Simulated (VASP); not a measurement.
# YCo3B2 (P6/mmm) in VASP: single point with PBEsol

Aim: the single point of YCo3B2 with PBEsol.

All numbers are computed with VASP 6.6.1; they aren't measurements. Logs are shortened: lines on timing, memory, paths and dates and some standing lists are left out, and cuts for length are marked.

## Step 1: The cell of the first run

It takes space group P6/mmm (No. 191, hexagonal). Conventional cell: a = 5.033 Å, b = 5.033 Å, c = 3.038 Å, α = 90.00°, β = 90.00°, γ = 120.00°. Within 3.8 Å of Y (site symmetry 6/mmm) lie 6 B at 2.91 Å and 12 Co at 2.94 Å and 2 Y at 3.04 Å. Within 2.8 Å of Co (site symmetry mmm) lie 4 B at 2.10 Å and 4 Co at 2.52 Å. Within 3.1 Å of B (site symmetry -6m2) lie 6 Co at 2.10 Å and 3 Y at 2.91 Å and 5 B at 2.91 to 3.04 Å.

## Step 2: Single point, PBEsol, collinear spin, ferromagnetic start

INCAR

```
ALGO = Normal
EDIFF = 1E-7
ENCUT = 520
GGA = PS
ISIF = 2
ISMEAR = 0
ISPIN = 2
ISYM = 0
LASPH = T
LCHARG = F
LMAXMIX = 4
LORBIT = 11
LREAL = F
LWAVE = F
MAGMOM = 0 2.5 2.5 2.5 0 0
NBANDS = 35
NELM = 150
PREC = Accurate
SIGMA = 0.2
```

KPOINTS

```
Automatic mesh
0
Gamma
  5 5 8
  0.5 0.5 0.5
```

POSCAR

```
YCo3B2
1.0
    5.0330000000      0.0000000000      0.0000000000
   -2.5165000000      4.3587100000      0.0000000000
    0.0000000000      0.0000000000      3.0380000000
Y Co B
1 3 2
Direct
    0.0000000000      0.0000000000      0.0000000000
    0.5000000000      0.0000000000      0.5000000000
    0.5000000000      0.5000000000      0.5000000000
    0.0000000000      0.5000000000      0.5000000000
    0.3333333333      0.6666666667      0.0000000000
    0.6666666667      0.3333333333      0.0000000000
```

Potentials or basis: VASP PAW PBE potentials, release 64 (Y_sv, Co, B).

Launch:

```console
$ cat potpaw_PBE.64/Y_sv/POTCAR potpaw_PBE.64/Co/POTCAR potpaw_PBE.64/B/POTCAR > POTCAR
$ mpirun -np 1 vasp_std > vasp.out
```

OUTCAR:

```text
EDIFF = 1E-7
   ENCUT = 520
   GGA = PS
   ISIF = 2
   ISMEAR = 0
   ISPIN = 2
   ISYM = 0
   LASPH = T
   LORBIT = 11
   LREAL = F
   NELM = 150
   PREC = Accurate

 ion  position               nearest neighbor table
   1  0.000  0.000  0.000-   5 2.91   6 2.91   6 2.91   5 2.91   6 2.91   5 2.91   2 2.94   2 2.94
                             2 2.94   2 2.94   4 2.94   4 2.94   4 2.94   3 2.94   3 2.94   4 2.94
   2  0.500  0.000  0.500-   5 2.10   6 2.10   5 2.10   6 2.10   3 2.52   4 2.52   3 2.52   4 2.52
                             1 2.94   1 2.94   1 2.94   1 2.94
   3  0.500  0.500  0.500-   5 2.10   6 2.10   5 2.10   6 2.10   4 2.52   4 2.52   2 2.52   2 2.52
                             1 2.94   1 2.94   1 2.94   1 2.94
   4  0.000  0.500  0.500-   5 2.10   6 2.10   5 2.10   6 2.10   3 2.52   3 2.52   2 2.52   2 2.52
                             1 2.94   1 2.94   1 2.94   1 2.94
   5  0.333  0.667  0.000-   4 2.10   4 2.10   3 2.10   3 2.10   2 2.10   2 2.10   1 2.91   1 2.91
                             1 2.91
   6  0.667  0.333  0.000-   4 2.10   4 2.10   3 2.10   3 2.10   2 2.10   2 2.10   1 2.91   1 2.91
                             1 2.91

IMPORTANT INFORMATION: All symmetrisations will be switched off!
NOSYMM: (Re-)initialisation of all symmetry stuff for point group C_1.

----------------------------------------------------------------------------------------

                                     Primitive cell

  volume of cell :      66.6458

  direct lattice vectors                    reciprocal lattice vectors
     5.033000000  0.000000000  0.000000000     0.198688655  0.114712839  0.000000000
    -2.516500000  4.358710000  0.000000000     0.000000000  0.229425679  0.000000000
     0.000000000  0.000000000  3.038000000     0.000000000  0.000000000  0.329163924

  length of vectors
     5.033000000  5.033003588  3.038000000     0.229425842  0.229425679  0.329163924

  position of ions in fractional coordinates (direct lattice)
     0.000000000  0.000000000  0.000000000
     0.500000000  0.000000000  0.500000000
     0.500000000  0.500000000  0.500000000
     0.000000000  0.500000000  0.500000000
     0.333333333  0.666666667  0.000000000
     0.666666667  0.333333333  0.000000000

  ion indices of the primitive-cell ions
   primitive index   ion index
                 1           1
                 2           2
                 3           3
                 4           4
                 5           5
                 6           6

----------------------------------------------------------------------------------------

 KPOINTS: Automatic mesh

Automatic generation of k-mesh.
 Grid dimensions read from file:
 generate k-points for:    5    5    8

 Generating k-lattice:

  Cartesian coordinates                     Fractional coordinates (reciprocal lattice)
     0.039737731  0.022942568  0.000000000     0.200000000  0.000000000  0.000000000
     0.000000000  0.045885136  0.000000000     0.000000000  0.200000000  0.000000000
     0.000000000  0.000000000  0.041145490     0.000000000  0.000000000  0.125000000

  Length of vectors
     0.045885168  0.045885136  0.041145490

  Shift w.r.t. Gamma in fractional coordinates (k-lattice)
     0.500000000  0.500000000  0.500000000

 Subroutine IBZKPT returns following result:
 ===========================================

 Found    300 irreducible k-points:

 Following reciprocal coordinates:
            Coordinates               Weight
  0.100000  0.100000  0.062500      2.000000
 -0.100000  0.200000  0.062500      2.000000
 -0.200000  0.100000  0.062500      2.000000
 -0.100000 -0.100000  0.062500      2.000000
  0.100000 -0.200000  0.062500      2.000000
  0.200000 -0.100000  0.062500      2.000000
[... 16 lines left out ...]
  0.100000  0.400000  0.062500      2.000000
 -0.400000  0.500000  0.062500      2.000000
 [... further k-points ...]
   k-points           NKPTS =    300   k-points in BZ     NKDIM =    300   number of bands    NBANDS=     35
   number of dos      NEDOS =    301   number of ions     NIONS =      6
   total plane-waves  NPLWV =  38400
   dimension x,y,z NGX =    40 NGY =   40 NGZ =   24
   dimension x,y,z NGXF=    80 NGYF=   80 NGZF=   48
   ions per type =               1   3   2
   NGX,Y,Z   is equivalent  to a cutoff of  13.21, 13.21, 13.13 a.u.
   NGXF,Y,Z  is equivalent  to a cutoff of  26.42, 26.42, 26.27 a.u.
 SYSTEM =  unknown system
   PREC   = accura    normal or accurate (medium, high low for compatibility)
   ISTART =      0    job   : 0-new  1-cont  2-samecut
   ICHARG =      2    charge: 1-file 2-atom 10-const
   ISPIN  =      2    spin polarized calculation?
   LNONCOLLINEAR =      F non collinear calculations
   LSORBIT =      F    spin-orbit coupling
   LASPH  =      T    aspherical Exc in radial PAW
   ENCUT  =  520.0 eV  38.22 Ry    6.18 a.u.   9.36  9.36  5.65*2*pi/ulx,y,z
   NELM   =    150;   NELMIN=  2; NELMDL= -5     # of ELM steps
   EDIFF  = 0.1E-06   stopping-criterion for ELM
   LREAL  =      F    real-space projection
   EDIFFG = 0.1E-05   stopping-criterion for IOM
   NSW    =      0    number of steps for IOM
   IBRION =     -1    ionic relax: 0-MD 1-quasi-New 2-CG
   NFREE  =      0    steps in history (QN), initial steepest desc. (CG)
   ISIF   =      2    stress and relaxation
   ISYM   =      0    0-nonsym 1-usesym 2-fastsym
   POTIM  = 0.5000    time-step for ionic-motion
   TEBEG  =    0.0;   TEEND  =   0.0 temperature during run
   PSTRESS=    0.0 pullay stress
   NELECT =      44.0000    total number of electrons
   NUPDOWN=      -1.0000    fix difference up-down
   EMIN   =  10.00;   EMAX   =-10.00  energy-range for DOS
   EFERMI =   0.00;   METHOD = LEGACY
   ISMEAR =     0;   SIGMA  =   0.20  broadening in eV -4-tet -1-fermi 0-gaus
   EFERMI_NEDOS =   21; number of points for ismear=-14 and -15
   IALGO  =     38    algorithm
   IMIX   =      4    mixing-type and parameters
     AMIX     =   0.40;   BMIX     =  1.00
     AMIX_MAG =   1.60;   BMIX_MAG =  1.00
  volume/ion in A,a.u.               =      11.11        74.96
  Fermi-wavevector in a.u.,A,eV,Ry     =   1.425503  2.693810 27.647842  2.032059
  Thomas-Fermi vector in A             =   2.545880
   LORBIT       =     11    0 simple, 1 ext, 2 COOP (PROOUT), +10 PAW based schemes
   GGA     = PS    functional components
   LHFCALC =     F    Hartree Fock is set to
   AEXX    =    0.0000 exact exchange contribution
   IVDW    =     0    specifies the selected vdW correction
   LEPSILON=     F    determine dielectric tensor
   LRPA    =     F    only Hartree local field effects (RPA)
 spin polarized calculation
 Gauss-broadening in eV      SIGMA  =   0.20
  energy-cutoff  :      520.00
  volume of cell :       66.65
 maximum number of plane-waves:      1810
 NGX is ok and might be reduce to    40
   NGX = 19   NGY = 19   NGZ = 11

 number of electron      44.0000020 magnetization       0.2967527

 number of electron      44.0000021 magnetization      -0.0010119

 Free energy of the ion-electron system (eV)
  ---------------------------------------------------
  ext. energy  EPLUGINS =         0.00000000
  ---------------------------------------------------
  free energy    TOTEN  =       -47.36640174 eV

  energy without entropy =      -47.29098563  energy(sigma->0) =      -47.32869368

 E-fermi :   7.7828     XC(G=0): -12.6983

 val. band max:        7.7656544054   @ k =  -0.3000  -0.4000   0.3125
 cond. band min:       7.7859568043   @ k =   0.1000  -0.4000   0.4375
 fundamental gap:      0.0203023989
 Fermi energy:         7.7827860067

 spin component 1

 k-point     1 :       0.1000    0.1000    0.0625
  band No.  band energies     occupation
      1     -33.7234      1.00000
      2     -13.8259      1.00000
      3     -13.8166      1.00000
      4     -13.3470      1.00000
      5      -2.5183      1.00000
      6       0.9740      1.00000
[... 26 lines left out ...]
     33      15.4943      0.00000
     34      16.0249      0.00000
[... 820 lines left out ...]
      4     -13.3480      1.00000
      5      -1.4080      1.00000
      6      -0.5815      1.00000
[... 26 lines left out ...]
     33      14.7107      0.00000
     34      16.4031      0.00000

 [... further k-points ...]

 spin component 2

 k-point     1 :       0.1000    0.1000    0.0625
  band No.  band energies     occupation
      1     -33.7234      1.00000
      2     -13.8259      1.00000
      3     -13.8165      1.00000
      4     -13.3469      1.00000
      5      -2.5183      1.00000
      6       0.9740      1.00000
[... 26 lines left out ...]
     33      15.4943      0.00000
     34      16.0250      0.00000
[... 820 lines left out ...]
      4     -13.3479      1.00000
      5      -1.4080      1.00000
      6      -0.5815      1.00000
[... 26 lines left out ...]
     33      14.7107      0.00000
     34      16.4031      0.00000

 [... further k-points ...]

 [bands above 34 left out]

------------------------ aborting loop because EDIFF is reached ----------------------------------------

  FORCE on cell =-STRESS in cart. coord.  units (eV):
  Direction    XX          YY          ZZ          XY          YZ          ZX
  --------------------------------------------------------------------------------------
  -------------------------------------------------------------------------------------
  Total       -4.5216090     -4.5223112     -4.5321272      0.0001513      0.0000005      0.0000005
  in kB     -108.7003419   -108.7172241   -108.9532016      0.0036365      0.0000111      0.0000121
  external PRESSURE =    -108.7902559 kB  Pullay stress =       0.0000000 kB

 VOLUME and BASIS-vectors are now :
 -----------------------------------------------------------------------------
  energy-cutoff  :      520.00
  volume of cell :       66.65
      direct lattice vectors                 reciprocal lattice vectors
     5.033000000  0.000000000  0.000000000     0.198688655  0.114712839  0.000000000
    -2.516500000  4.358710000  0.000000000     0.000000000  0.229425679  0.000000000
     0.000000000  0.000000000  3.038000000     0.000000000  0.000000000  0.329163924

 POSITION                                       TOTAL-FORCE (eV/Angst)
 -----------------------------------------------------------------------------------
      0.00000      0.00000      0.00000        -0.000000     -0.000000     -0.000000
      2.51650      0.00000      1.51900         0.000000     -0.000000      0.000000
      1.25825      2.17936      1.51900        -0.000000      0.000000      0.000000
     -1.25825      2.17936      1.51900         0.000000     -0.000000      0.000000
     -0.00000      2.90581      0.00000         0.000025      0.000049     -0.000000
      2.51650      1.45290      0.00000        -0.000025     -0.000049     -0.000000
 -----------------------------------------------------------------------------------
    total drift:                                0.000000     -0.000000      0.000000

  FREE ENERGIE OF THE ION-ELECTRON SYSTEM (eV)
  ---------------------------------------------------
  free  energy   TOTEN  =       -47.3664017366 eV

  energy  without entropy=      -47.2909856252  energy(sigma->0) =      -47.32869368

 total charge

# of ion       s       p       d       f       tot
--------------------------------------------------
    1        2.238   6.477   1.143   0.069   9.927
    2        0.487   0.599   7.422   0.000   8.509
    3        0.487   0.599   7.422   0.000   8.509
    4        0.487   0.599   7.422   0.000   8.509
    5        0.703   1.051   0.000   0.000   1.753
    6        0.703   1.051   0.000   0.000   1.753
--------------------------------------------------
tot          5.105  10.377  23.410   0.069  38.961

 magnetization (x)

# of ion       s       p       d       f       tot
--------------------------------------------------
    1        0.000   0.000   0.000   0.000   0.000
    2       -0.000   0.000  -0.000   0.000  -0.000
    3       -0.000   0.000  -0.000   0.000  -0.000
    4       -0.000   0.000  -0.000   0.000  -0.000
    5        0.000   0.000   0.000   0.000   0.000
    6        0.000   0.000   0.000   0.000   0.000
--------------------------------------------------
tot          0.000   0.000  -0.001   0.000  -0.001
```

It took 25 min on 1 thread of Intel Xeon Platinum 8488C (Sapphire Rapids), shared host; peak memory 1.1 GiB.

Results:

| Item | Value |
| --- | --- |
| Free energy | -47.3664 eV |
| Pressure | -10.9 GPa |
| Band gap on the k mesh | zero (filled and empty bands overlap) |
| Net moment | 0.00 μB per cell |
| Valence electrons inside the program's atomic spheres | Y 9.93; Co 8.51; B 1.75 |

Levels at points of the mesh, in eV from the Fermi level:
Spin up:
| k point | band 19 | band 20 | band 21 | band 22 | band 23 | band 24 | band 25 | band 26 |
| --- | --- | --- | --- | --- | --- | --- | --- | --- |
| (0.10, 0.10, 0.06) | -0.74 | -0.58 | -0.58 | -0.37 | 0.88 | 1.24 | 1.55 | 1.72 |
Spin down:
```csv
k point,band 19,band 20,band 21,band 22,band 23,band 24,band 25,band 26
"(0.10, 0.10, 0.06)",-0.74,-0.58,-0.58,-0.37,0.88,1.24,1.55,1.72
```

Caveat: the cell stands under tension; the moments typed at the start vanished in this run; the PAW data sets were made with another functional, which shifts forces and pressure a little.

The gap in the log of VASP goes by the Fermi energy; the results here count the filled bands.